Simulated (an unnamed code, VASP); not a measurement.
## MgTe: VASP beside the unnamed code

One calculation is typed for both programs; each brings its own data sets. How far apart do they land? The cell is taken from a series of runs on this material, whose earlier steps may have relaxed, scaled, displaced or heated it; both programs get it as it stands.

Main program and level: unnamed code; plane waves, with VASP 6.6.1 beside it; PBE.

## 1. The starting structure

The structure is cubic, space group F-43m (No. 216). Conventional cell: a = 6.332 Å, b = 6.332 Å, c = 6.332 Å, α = 90.00°, β = 90.00°, γ = 90.00°. Te has 4 Mg at 2.74 Å nearest. Mg has 4 Te at 2.74 Å nearest. Farther neighbours and most contacts between anions are not listed.

As a file:

```cif
data_structure
_symmetry_space_group_name_H-M 'P 1'
_symmetry_Int_Tables_number 1
_cell_length_a 4.4774
_cell_length_b 4.4774
_cell_length_c 4.4774
_cell_angle_alpha 60.000
_cell_angle_beta 60.000
_cell_angle_gamma 60.000
_cell_volume 63.47
loop_
_atom_site_label
_atom_site_type_symbol
_atom_site_fract_x
_atom_site_fract_y
_atom_site_fract_z
_atom_site_occupancy
Te1 Te 0.25000 0.25000 0.25000 1
Mg2 Mg 0.00000 0.00000 0.00000 1
```

## 2. VASP: single point, PBE, pair 1

With cell and atoms fixed, the geometry can't cause a difference; cores, projectors, grids and the points listed under the comparison can.

Lines of VASP's logs that name or quote its potential files are left out.

Input file INCAR:

```
SYSTEM = MgTe
PREC = Accurate
ENCUT = 520
EDIFF = 1E-06
NELM = 120
ISMEAR = 0
SIGMA = 0.01
LREAL = .FALSE.
ALGO = Normal
GGA = PE
NBANDS = 10
LORBIT = 11
LWAVE = .FALSE.
LCHARG = .FALSE.
ISIF = 2
LASPH = .TRUE.
GGA_COMPAT = .FALSE.
EFERMI = MIDGAP
KPAR = 2
```

Input file POSCAR:

```
MgTe
1.0
    0.0000000000      3.1660211513      3.1660211513
    3.1660211513      0.0000000000      3.1660211513
    3.1660211513      3.1660211513      0.0000000000
Te Mg
1 1
Direct
    0.2500000000      0.2500000000      0.2500000000
    0.0000000000      0.0000000000      0.0000000000
```

Input file KPOINTS:

```
Automatic mesh
0
Gamma
6 6 6
0 0 0
```

Potentials, in the order of the species: Te and Mg (PBE family, release 64).

Command:

```
> mpirun -np 2 vasp_std
```

Numbers of over 12 decimals in the logs are rounded to 6 here.

Log:

```text
[banner, memory and clock lines left out]
running    2 mpi-ranks, on    1 nodes
 distrk:  each k-point on    1 cores,    2 groups
 distr:  one band on    1 cores,    1 groups

 POSCAR found type information on POSCAR TeMg
 POSCAR found :  2 types and       2 ions
 LDA part: xc-table for (Slater+PW92), standard interpolation
 POSCAR, INCAR and KPOINTS ok, starting setup
 FFT: planning ... GRIDC
 FFT: planning ... GRID_SOFT
 FFT: planning ... GRID
 WAVECAR not read
 entering main loop
       N       E                     dE             d eps       ncg     rms          rms(c)
DAV:   1     0.221411839433E+02    0.22141E+02   -0.31142E+03   320   0.610E+02
DAV:   2    -0.525211379223E+01   -0.27393E+02   -0.25992E+02   400   0.838E+01
DAV:   3    -0.651271341481E+01   -0.12606E+01   -0.12593E+01   370   0.213E+01
DAV:   4    -0.653073348813E+01   -0.18020E-01   -0.18019E-01   382   0.312E+00
DAV:   5    -0.653117717296E+01   -0.44368E-03   -0.44368E-03   382   0.466E-01    0.297E+00
DAV:   6    -0.637035637931E+01    0.16082E+00   -0.28321E-01   336   0.203E+00    0.197E+00
DAV:   7    -0.634622589073E+01    0.24130E-01   -0.19524E-01   346   0.179E+00    0.986E-01
DAV:   8    -0.634939460212E+01   -0.31687E-02   -0.10729E-02   346   0.537E-01    0.189E-01
DAV:   9    -0.634931690061E+01    0.77702E-04   -0.35569E-04   358   0.109E-01    0.898E-02
DAV:  10    -0.634945841776E+01   -0.14152E-03   -0.27906E-04   346   0.864E-02    0.438E-02
DAV:  11    -0.634945035259E+01    0.80652E-05   -0.26640E-05   386   0.203E-02    0.713E-03
DAV:  12    -0.634945165042E+01   -0.12978E-05   -0.47800E-06   354   0.106E-02    0.656E-03
DAV:  13    -0.634945175990E+01   -0.10948E-06   -0.54689E-07   220   0.338E-03
   1 F= -.63494518E+01 E0= -.63494518E+01  d E =0.000000E+00
```

Hardware: 2 MPI ranks of Intel Xeon Platinum 8375C at 2.90GHz (Ice Lake), shared host.

OUTCAR, selected parts (step 2):

```text
ion  position               nearest neighbor table
   1  0.250  0.250  0.250-   2 2.74   2 2.74   2 2.74   2 2.74
   2  0.000  0.000  0.000-   1 2.74   1 2.74   1 2.74   1 2.74

  LATTYP: Found a face centered cubic cell.
 ALAT       =     6.3320423026

 Subroutine GETGRP returns: Found 24 space group operations
 (whereof 24 operations were pure point group operations)

The static configuration has the point symmetry T_d .

 Found     16 irreducible k-points:

   k-points           NKPTS =     16   k-points in BZ     NKDIM =     16   number of bands    NBANDS=     10

   dimension x,y,z NGX =    36 NGY =   36 NGZ =   36
   dimension x,y,z NGXF=    72 NGYF=   72 NGZF=   72

   ENCUT  =  520.0 eV  38.22 Ry    6.18 a.u.   8.33  8.33  8.33*2*pi/ulx,y,z

   NELECT =       8.0000    total number of electrons

 k-points in reciprocal lattice and weights: Automatic mesh
   0.00000000  0.00000000  0.00000000       0.005
   0.16666667  0.00000000  0.00000000       0.037
   0.33333333  0.00000000  0.00000000       0.037
   0.50000000  0.00000000  0.00000000       0.019
   0.16666667  0.16666667  0.00000000       0.028
   0.33333333  0.16666667  0.00000000       0.111
   0.50000000  0.16666667  0.00000000       0.111
  -0.33333333  0.16666667  0.00000000       0.111
  -0.16666667  0.16666667  0.00000000       0.056
[...]
-0.33333333  0.33333333  0.16666667       0.111
  -0.33333333  0.50000000  0.16666667       0.056

 average (electrostatic) potential at core
       1 -90.3996       2 -38.5091

 E-fermi :   3.6764

 k-point     1 :       0.0000    0.0000    0.0000
  band No.  band energies     occupation
      1      -8.0701      2.00000
      2       2.3294      2.00000
      3       2.3294      2.00000
      4       2.3294      2.00000
      5       5.0234      0.00000
      6       7.8634      0.00000
      7       7.8634      0.00000
      8       7.8634      0.00000
      9      11.0113      0.00000
    ...

 k-point     2 :       0.1667    0.0000    0.0000
  band No.  band energies     occupation
      1      -7.9235      2.00000
      2       1.0796      2.00000
      3       2.2009      2.00000
      4       2.2009      2.00000
      5       5.8887      0.00000
      6       7.9734      0.00000
      7       8.1337      0.00000
      8       8.1337      0.00000
      9      10.3589      0.00000
    ...

 k-point     3 :       0.3333    0.0000    0.0000
  band No.  band energies     occupation
      1      -7.5885      2.00000
      2      -0.4762      2.00000
      3       1.9776      2.00000
      4       1.9776      2.00000
      5       5.8531      0.00000
      6       8.0734      0.00000
      7       8.0734      0.00000
      8       9.4552      0.00000
      9      11.0709      0.00000
    ...

  Total        1.3245960      1.3245960      1.3245960      0.0000000     -0.0000000      0.0000000
  in kB       33.4366366     33.4366366     33.4366366      0.0000000     -0.0000000      0.0000000
  external PRESSURE =      33.4366366 kB  Pullay stress =       0.0000000 kB

  energy-cutoff  :      520.00
  volume of cell :       63.47
      direct lattice vectors                 reciprocal lattice vectors
     0.000000000  3.166021151  3.166021151    -0.157926930  0.157926930  0.157926930
     3.166021151  0.000000000  3.166021151     0.157926930 -0.157926930  0.157926930
     3.166021151  3.166021151  0.000000000     0.157926930  0.157926930 -0.157926930

 POSITION                                       TOTAL-FORCE (eV/Angst)
 -----------------------------------------------------------------------------------
      1.58301      1.58301      1.58301        -0.000000     -0.000000     -0.000000
      0.00000      0.00000      0.00000         0.000000      0.000000      0.000000
 -----------------------------------------------------------------------------------
    total drift:                                0.000000      0.000000      0.000000

  FREE ENERGIE OF THE ION-ELECTRON SYSTEM (eV)
  ---------------------------------------------------
  free  energy   TOTEN  =        -6.3494517599 eV

  energy  without entropy=       -6.3494517599  energy(sigma->0) =       -6.34945176

 total charge
# of ion       s       p       d       tot
------------------------------------------
    1        1.335   2.185   0.011   3.531
    2        0.179   0.141   0.027   0.347
--------------------------------------------------
tot          1.514   2.326   0.038   3.878

[... 3 further parts left out ...]
```

The run ends at a pressure of 3.34 GPa.

## 3. The unnamed code: single point, PBE, pair 1

The unnamed code runs on its default PAW (the set named soft_2) files.

The same cell, functional and mesh now go to the unnamed code, which takes its cutoff from its data sets.

Input file input.yaml:

```yaml
crystal:
  lattice:
    - [0.0, 3.1660211513, 3.1660211513]
    - [3.1660211513, 0.0, 3.1660211513]
    - [3.1660211513, 3.1660211513, 0.0]
  atoms:
    - { symbol: Te, position: [0.25, 0.25, 0.25] }
    - { symbol: Mg, position: [0.0, 0.0, 0.0] }
kpoints:
  mp_grid: { grid: [6, 6, 6] }
scf:
  occupations: { method: fixed }
hamiltonian:
  xc: pbe
  pseudopotentials: { kind: paw }
output:
  optics:
    e_range: [0, 20]
    de: 0.05
    sigma: 0.1
    nscf_kmesh: { grid: [8, 8, 8] }
    bands: { spectra_wanted_up_to: 20 }
```

Command:

```
> dft run input.yaml --threads 4 --pin off --max-ram 8192MiB --backend cpu --events-out ev --progress --plain --runs-dir out
```

Log:

```text
Engine: dft, x86_64-unknown-linux-gnu
Pseudopotentials: kind: paw
Pseudopotential: Te, paw, valence charge 16, recommended cutoff 420 eV (normal), Te.paw
Pseudopotential: Mg, paw, valence charge 10, recommended cutoff 420 eV (normal), Mg.paw
Functional definition: PBE
  parameter kappa = 0.804
  parameter beta = 0.066725
  exchange = pbe_x(kappa = kappa, mu = beta*pi^2/3)
  correlation = pbe_c(beta = beta)
Crystal: 2 atoms, lattice volume = 63.470 Å³
Basis set: ecut = 420 eV, 1243 PW (Γ)
Bands: 17, of which v1, the nominal top of the filled ones, is band 13 counted from 1 (12 counted from 0)
Symmetry: 24 space group operations
Space group: F-43m (ITA 216), of the structure as read, at distance tolerance 4.0e-5 Å
k-points: 16 of 216 (time reversal used)
Non-local potential: Te, projectors of the file, l = 0: 2, l = 1: 2, l = 2: 2, l = 3: 2
Non-local potential: Mg, projectors of the file, l = 0: 3, l = 1: 2, l = 2: 1
PAW form: soft (Blöchl's): semilocal exchange-correlation on the pseudo side does not see the compensation charge
PAW one-centre angular grid: Te, 590 points (default); XC on 64 Gauss nodes
PAW one-centre angular grid: Mg, 110 points (default); XC on 64 Gauss nodes
Initial density: superposition of atomic densities (neutral atoms: chi_scale 0, normalization atom), corrected by the library's trained network
Initial wavefunctions: pseudopotential atomic-orbital guess
Functional: x = pbe(κ = 0.804, μ = 0.219515), c = pbe(β = 0.066725)
SCF iter   1: F=—  HF=-8905.470472 eV  |F-HF|=—  |Δ(HF+E_count)|=         —  Δρ=7.80e-4  dr2=6.34e-4  ethr=1.77e-3  ⟨swp⟩=5.0  Hψ=1239  notcnv=0  defer=28
preconditioner: auto → none  [insulator: Δε(μ)=2.694 eV  Ē_g=9.394 eV  n_scr=14 (ndim 8)  ℏωp=13.2 eV  f_vac=0.098  ε∞_Penn≈3.0]
SCF iter   2: F=—  HF=-8905.468849 eV  |F-HF|=—  |Δ(HF+E_count)|=   1.62e-3  Δρ=3.46e-4  dr2=6.70e-5  ethr=2.44e-6  ⟨swp⟩=2.7  Hψ=648  notcnv=0  defer=28
SCF iter   3: F=—  HF=-8905.468840 eV  |F-HF|=—  |Δ(HF+E_count)|=   8.50e-6  Δρ=1.07e-4  dr2=4.69e-6  ethr=2.58e-7  ⟨swp⟩=2.0  Hψ=483  notcnv=0  defer=28
SCF iter   4: F=—  HF=-8905.468840 eV  |F-HF|=—  |Δ(HF+E_count)|=   6.19e-7  Δρ=4.16e-5  dr2=7.74e-7  ethr=1.80e-8  ⟨swp⟩=2.1  Hψ=398  notcnv=0  defer=20
SCF iter   5: F=—  HF=-8905.468843 eV  |F-HF|=—  |Δ(HF+E_count)|=   3.65e-6  Δρ=7.63e-6  dr2=3.13e-8  ethr=2.98e-9  ⟨swp⟩=2.0  Hψ=336  notcnv=0
SCF iter   6: F=—  HF=-8905.468844 eV  |F-HF|=—  |Δ(HF+E_count)|=   3.57e-8  Δρ=1.01e-6  dr2=3.69e-10  ethr=1.21e-10  ⟨swp⟩=2.6  Hψ=473  notcnv=0
SCF iter   7: F=-8905.468844 eV  HF=-8905.468844 eV  |F-HF|=0.00e0  |Δ(HF+E_count)|=  8.77e-10  Δρ=1.13e-7  dr2=4.35e-12  ethr=1.00e-12  ⟨swp⟩=5.1  Hψ=1374  notcnv=0
SCF 1 converged in 7 iterations: F = -8905.468844 eV  dr2 = 4.35e-12
  greatest PAW one-centre occupation: 1.000 electrons in one spin orbital (limit 2), on the Mg atom at site 1 (counted from 0), in its partial waves of l = 0
NSCF: frozen V_eff on 29 k-points
output.optics: what the bands over the 43 summed would add to eps1, eps2 and the energy-loss function is held between a lower and an upper bound (6 Lanczos steps). eps1, eps2 and their loss function (loss_summed_bands) are given on every row as the summed bands alone make them. Along an axis, on a row where the two bounds hold the loss function to about 1 % of the greater of itself and 0.5 % of |1/eps|, its cell (loss_completed) is given, with the completed eps1 and eps2 that it is formed of (a cell that is left empty reads nan in the table and null in the record). The two bounds hold it so along every axis on all 401 rows up to 20.000 eV. [rest of the remark cut]
SCF converged after 7 iterations
Free energy (F): -8905.468844 eV
Harris-Foulkes:  -8905.468844 eV  (|F-HF|=0.00e0)
Internal energy: -8905.468844 eV  (E = F + TS)
E sigma→0 (E₀):  -8905.468844 eV
Fermi energy:    4.910262 eV
--- Per-component energies (eV) ---
  E_band       = -652.620602
  E_kinetic    = 257.477773
  E_local      = -3239.288766  (includes V_loc(G=0)·N_el)
  E_nonlocal   = -213.989119
  E_hartree    = 1547.427753
  E_xc         = -153.828888
  E_vxc        = -142.304943  (∫ρ·V_xc dr)
  E_paw        = -4955.580514  (= ΣΔE_a)
  E_vpaw       = -409.370872  (= ΣTr[D̂ρ^β])
  E_aug_tail   = -0.000212  (compensation charges beyond the density's cutoff)
  E_ewald      = -2147.686872
  E_smearing   = -0.000000  (= −TS)
  E_closure    = 0.000000  (closes the sum)
  Σ components = -8905.468844   (vs F -8905.468844, Δ=0.00e0)
--- Band table (eV; the first three rows and the last of 16) ---
  k-point 0: bands = [... 9 lower, -5.4940, 4.9103, 4.9103, 4.9103, 7.6123, 10.4718, 10.4718, 10.4718]
  k-point 1: bands = [... 9 lower, -5.3472, 3.6650, 4.7827, 4.7827, 8.4788, 10.5729, 10.7425, 10.7425]
  k-point 2: bands = [... 9 lower, -5.0124, 2.1137, 4.5608, 4.5608, 8.4480, 10.6805, 10.6805, 12.0422]
  k-point 15: bands = [... 9 lower, -4.5781, 1.9333, 3.0914, 3.4024, 8.8100, 9.7676, 12.2101, 12.6520]
```

It took 11 s on 4 threads of Intel Xeon Platinum 8259CL at 2.50GHz (Skylake/Cascade Lake), shared host; peak memory 0.9 GiB.

## 4. Differences

Known differences besides the potentials themselves: fixed occupations in the unnamed code, narrow Gaussian smearing in VASP; the data sets hold 26 valence electrons in the unnamed code (on its default PAW (the set named soft_2) files) and 8 in VASP; the cutoff is 420 eV in the unnamed code and 520 eV in VASP. Total energies have different zeros and are not compared.

The two programs side by side:

| quantity | unnamed code | VASP | difference |
| --- | --- | --- | --- |
| gap on the k mesh (eV) | 2.702 | 2.694 | +0.008 |

A gap on the mesh is an upper bound, since the band edges may lie between its points.

## 5. The unnamed code: single point, PBE, pair 2

With cell and atoms fixed, the geometry can't cause a difference; cores, projectors, grids and the points listed under the comparison can. The cell compared in this pair holds 65.50 Å³, against 63.47 Å³ for the pair before.

The cell is taken from a series of runs on this material, whose earlier steps may have relaxed, scaled, displaced or heated it; both programs get it as it stands.

input.yaml, the sections that differ from step 3:

```yaml
crystal:
  lattice:
    - [0.0, 3.199350139, 3.199350139]
    - [3.199350139, 0.0, 3.199350139]
    - [3.199350139, 3.199350139, 0.0]
  atoms:
    - { symbol: Te, position: [0.25, 0.25, 0.25] }
    - { symbol: Mg, position: [0.0, 0.0, 0.0] }
# kpoints, scf, hamiltonian, output: as in step 3
```

Log:

```text
[...]
Crystal: 2 atoms, lattice volume = 65.496 Å³
Basis set: ecut = 420 eV, 1243 PW (Γ)
Bands: 17, of which v1, the nominal top of the filled ones, is band 13 counted from 1 (12 counted from 0)
Symmetry: 24 space group operations
[...]
k-points: 16 of 216 (time reversal used)
[...]
Fermi energy:    4.595705 eV
[...]
--- Band table (eV; the first three rows and the last of 16) ---
  k-point 0: bands = [... 9 lower, -5.6925, 4.5957, 4.5957, 4.5957, 7.1529, 10.1122, 10.1122, 10.1122]
  k-point 1: bands = [... 9 lower, -5.5548, 3.3842, 4.4732, 4.4732, 8.0274, 10.1795, 10.3757, 10.3757]
  k-point 2: bands = [... 9 lower, -5.2429, 1.8910, 4.2595, 4.2595, 8.0464, 10.3350, 10.3350, 11.6014]
  k-point 15: bands = [... 9 lower, -4.8415, 1.7091, 2.8562, 3.1559, 8.5078, 9.3936, 11.7975, 12.2157]
[key lines of the parts left out:]
SCF converged after 7 iterations
Free energy (F): -8905.502070 eV
```

Wall time 9.6 s (4 threads of Intel Xeon Platinum 8259CL at 2.50GHz (Skylake/Cascade Lake), shared host); peak memory 0.91 GiB.

## 6. VASP: single point, PBE, pair 2

The same cell, functional and mesh now go to VASP, with its own data sets.

INCAR is that of step 2.

Input file POSCAR:

```
MgTe
1.0
    0.0000000000      3.1993501390      3.1993501390
    3.1993501390      0.0000000000      3.1993501390
    3.1993501390      3.1993501390      0.0000000000
Te Mg
1 1
Direct
    0.2500000000      0.2500000000      0.2500000000
    0.0000000000      0.0000000000      0.0000000000
```

KPOINTS is that of step 2.

Command:

```
> mpirun -np 2 vasp_std
```

Log:

```text
[... set-up lines as in an earlier step ...]
 entering main loop
       N       E                     dE             d eps       ncg     rms          rms(c)
DAV:   1     0.239425235035E+02    0.23943E+02   -0.28867E+03   320   0.593E+02
DAV:   2    -0.511925697874E+01   -0.29062E+02   -0.27550E+02   382   0.859E+01
DAV:   3    -0.655116116313E+01   -0.14319E+01   -0.14301E+01   396   0.218E+01
DAV:   4    -0.656973157842E+01   -0.18570E-01   -0.18570E-01   406   0.300E+00
[...]
DAV:  11    -0.638263128235E+01    0.89415E-05   -0.28742E-05   378   0.208E-02    0.690E-03
DAV:  12    -0.638263281394E+01   -0.15316E-05   -0.58190E-06   348   0.113E-02    0.684E-03
DAV:  13    -0.638263292976E+01   -0.11581E-06   -0.69206E-07   228   0.377E-03
   1 F= -.63826329E+01 E0= -.63826329E+01  d E =0.000000E+00
```

Parts of OUTCAR (step 6):

```text
  Total        0.7914862      0.7914862      0.7914862      0.0000000      0.0000000     -0.0000000
  in kB       19.3614824     19.3614824     19.3614824      0.0000000      0.0000000     -0.0000000
  external PRESSURE =      19.3614824 kB  Pullay stress =       0.0000000 kB

 POSITION                                       TOTAL-FORCE (eV/Angst)
 -----------------------------------------------------------------------------------
      1.59968      1.59968      1.59968         0.000000      0.000000     -0.000000
      0.00000      0.00000      0.00000        -0.000000     -0.000000      0.000000
 -----------------------------------------------------------------------------------
    total drift:                                0.000000      0.000000      0.000000

  FREE ENERGIE OF THE ION-ELECTRON SYSTEM (eV)
  ---------------------------------------------------
  free  energy   TOTEN  =        -6.3826329298 eV

  energy  without entropy=       -6.3826329298  energy(sigma->0) =       -6.38263293

[... 1 part as in an earlier step ...]

[... 2 further parts left out ...]
[key lines of the parts left out:]
E-fermi :   3.3678
```

The run ends at a pressure of 1.94 GPa.

## 7. Comparison

What differs besides the data sets and the points named for the pairs above, as far as they apply: the data sets hold 26 valence electrons in the unnamed code (on its default PAW (the set named soft_2) files) and 8 in VASP. Total energies have different zeros and are not compared.

Compared:

| quantity | unnamed code | VASP | difference |
| --- | --- | --- | --- |
| gap on the k mesh (eV) | 2.557 | 2.548 | +0.009 |

A gap on the mesh is an upper bound, since the band edges may lie between its points.

(Continued in part 2 of 2.)

[Lines on the potential files, build, host, timing and source positions are cut from VASP's logs without a mark.]

[Logs are printed without paths, hosts, clocks, repeated set-up lines and the standing remarks that a program may print on its own settings, such as how far it seeks lower states.]

[Hosts, paths, dates, database ids (printed as entryN), source tags and the programs' standing remarks are cut or masked in the printed files.]

[VASP runs that did not converge can be left out without a line of their own.]
